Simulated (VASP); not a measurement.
KBa3, 4 atoms in the cell. It takes space group Fm-3m (No. 225, cubic). Conventional cell: a = 10.260 Å, b = 10.260 Å, c = 10.260 Å, α = 90.00°, β = 90.00°, γ = 90.00°. K (site symmetry m-3m) is surrounded by 8 Ba at 4.44 Å. Ba (site symmetry -43m) has 4 K at 4.44 Å and 4 Ba at 4.44 Å as nearest neighbours. Ba (site symmetry m-3m) has 8 Ba at 4.44 Å as nearest neighbours. The cell comes from a database or a generator and needn't be the stable form of this composition.

| Property | Result |
| --- | --- |
| Program | VASP 6.6.1 |
| Task | single point |
| Functional | PBE |
| Potentials or basis | VASP PAW PBE potentials, release 64 (K_sv, Ba_sv) |
| Cutoff | 520 eV |
| k mesh | 1 × 1 × 1, shifted |
| Occupations | gaussian, width 0.1 eV |
| Spin | no spin polarisation |
| Dipole correction | no |
| Further INCAR settings | ALGO = Fast; EDIFF = 1e-07; NBANDS = 28 |

Potentials or basis: VASP PAW PBE potentials, release 64 (K_sv, Ba_sv).

Command:

```console
$ cat potpaw_PBE.64/K_sv/POTCAR potpaw_PBE.64/Ba_sv/POTCAR > POTCAR
$ mpirun -np 1 vasp_std > vasp.out
```

Hardware: 1 thread of Intel(R) Xeon(R) Platinum 8175M CPU @ 2.50GHz (Skylake/Cascade Lake), with other jobs on the host.

How long does it take, and how much memory?

Wall time 3.2 min on 1 thread of Intel(R) Xeon(R) Platinum 8175M CPU @ 2.50GHz (Skylake/Cascade Lake) (shared host), peak memory 0.38 GiB. Counts: scf iterations 62, k points 1.
